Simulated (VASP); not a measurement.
Write the native input for VASP 6.6.1 that does the following.

```
Task                   : single point
Functional             : PBEsol
Potentials or basis    : VASP PAW PBE potentials, release 64 (Si)
Cutoff                 : 500 eV
k mesh                 : 12 × 12 × 11
Occupations            : fermi-dirac, width 0.05 eV
Spin                   : no spin polarisation
Dipole correction      : no
Further INCAR settings : ALGO = Normal; EDIFF = 1e-06; NBANDS = 8
```

The structure of Si lies in POSCAR:

```
Si
1.0
    2.4602727001      0.0000000000      0.0000000000
   -1.2301363501      2.1306586585      0.0000000000
    0.0000000000      0.0000000000      2.3570563410
Si
1
Direct
    0.0000000000      0.0000000000      0.0000000000
```

This isn't the form of Si at room conditions, which is diamond.

The input as run:

INCAR

```
SYSTEM = Si
PREC = Accurate ; ENCUT = 500
EDIFF = 1E-6 ; ISMEAR = -1
SIGMA = 0.05 ; LREAL = .False.
LASPH = .True. ; NELM = 120
ALGO = Normal ; ISIF = 2
LWAVE = .False. ; LCHARG = .False.
GGA = PS ; NBANDS = 8
GGA_COMPAT = .False.
```

KPOINTS

```
regular mesh
0
Gamma
  12 12 11
  0 0 0
```

Potentials or basis: VASP PAW PBE potentials, release 64 (Si).

Launch:

```console
$ cat potpaw_PBE.64/Si/POTCAR > POTCAR
$ mpirun -np 1 vasp_std > vasp.out
```

It gave:

| Quantity | Value |
| --- | --- |
| Pressure | 30.3 GPa |
| Band gap on the k mesh | zero (bands 2 and 3 overlap by 12.82 eV) |

Caveat: the cell stands under pressure; the PAW data sets were made with another functional, which shifts forces and pressure a little.

Wall time 11 s on 1 thread of Intel(R) Xeon(R) Platinum 8259CL CPU @ 2.50GHz (Skylake/Cascade Lake) (shared host), peak memory 0.12 GiB.
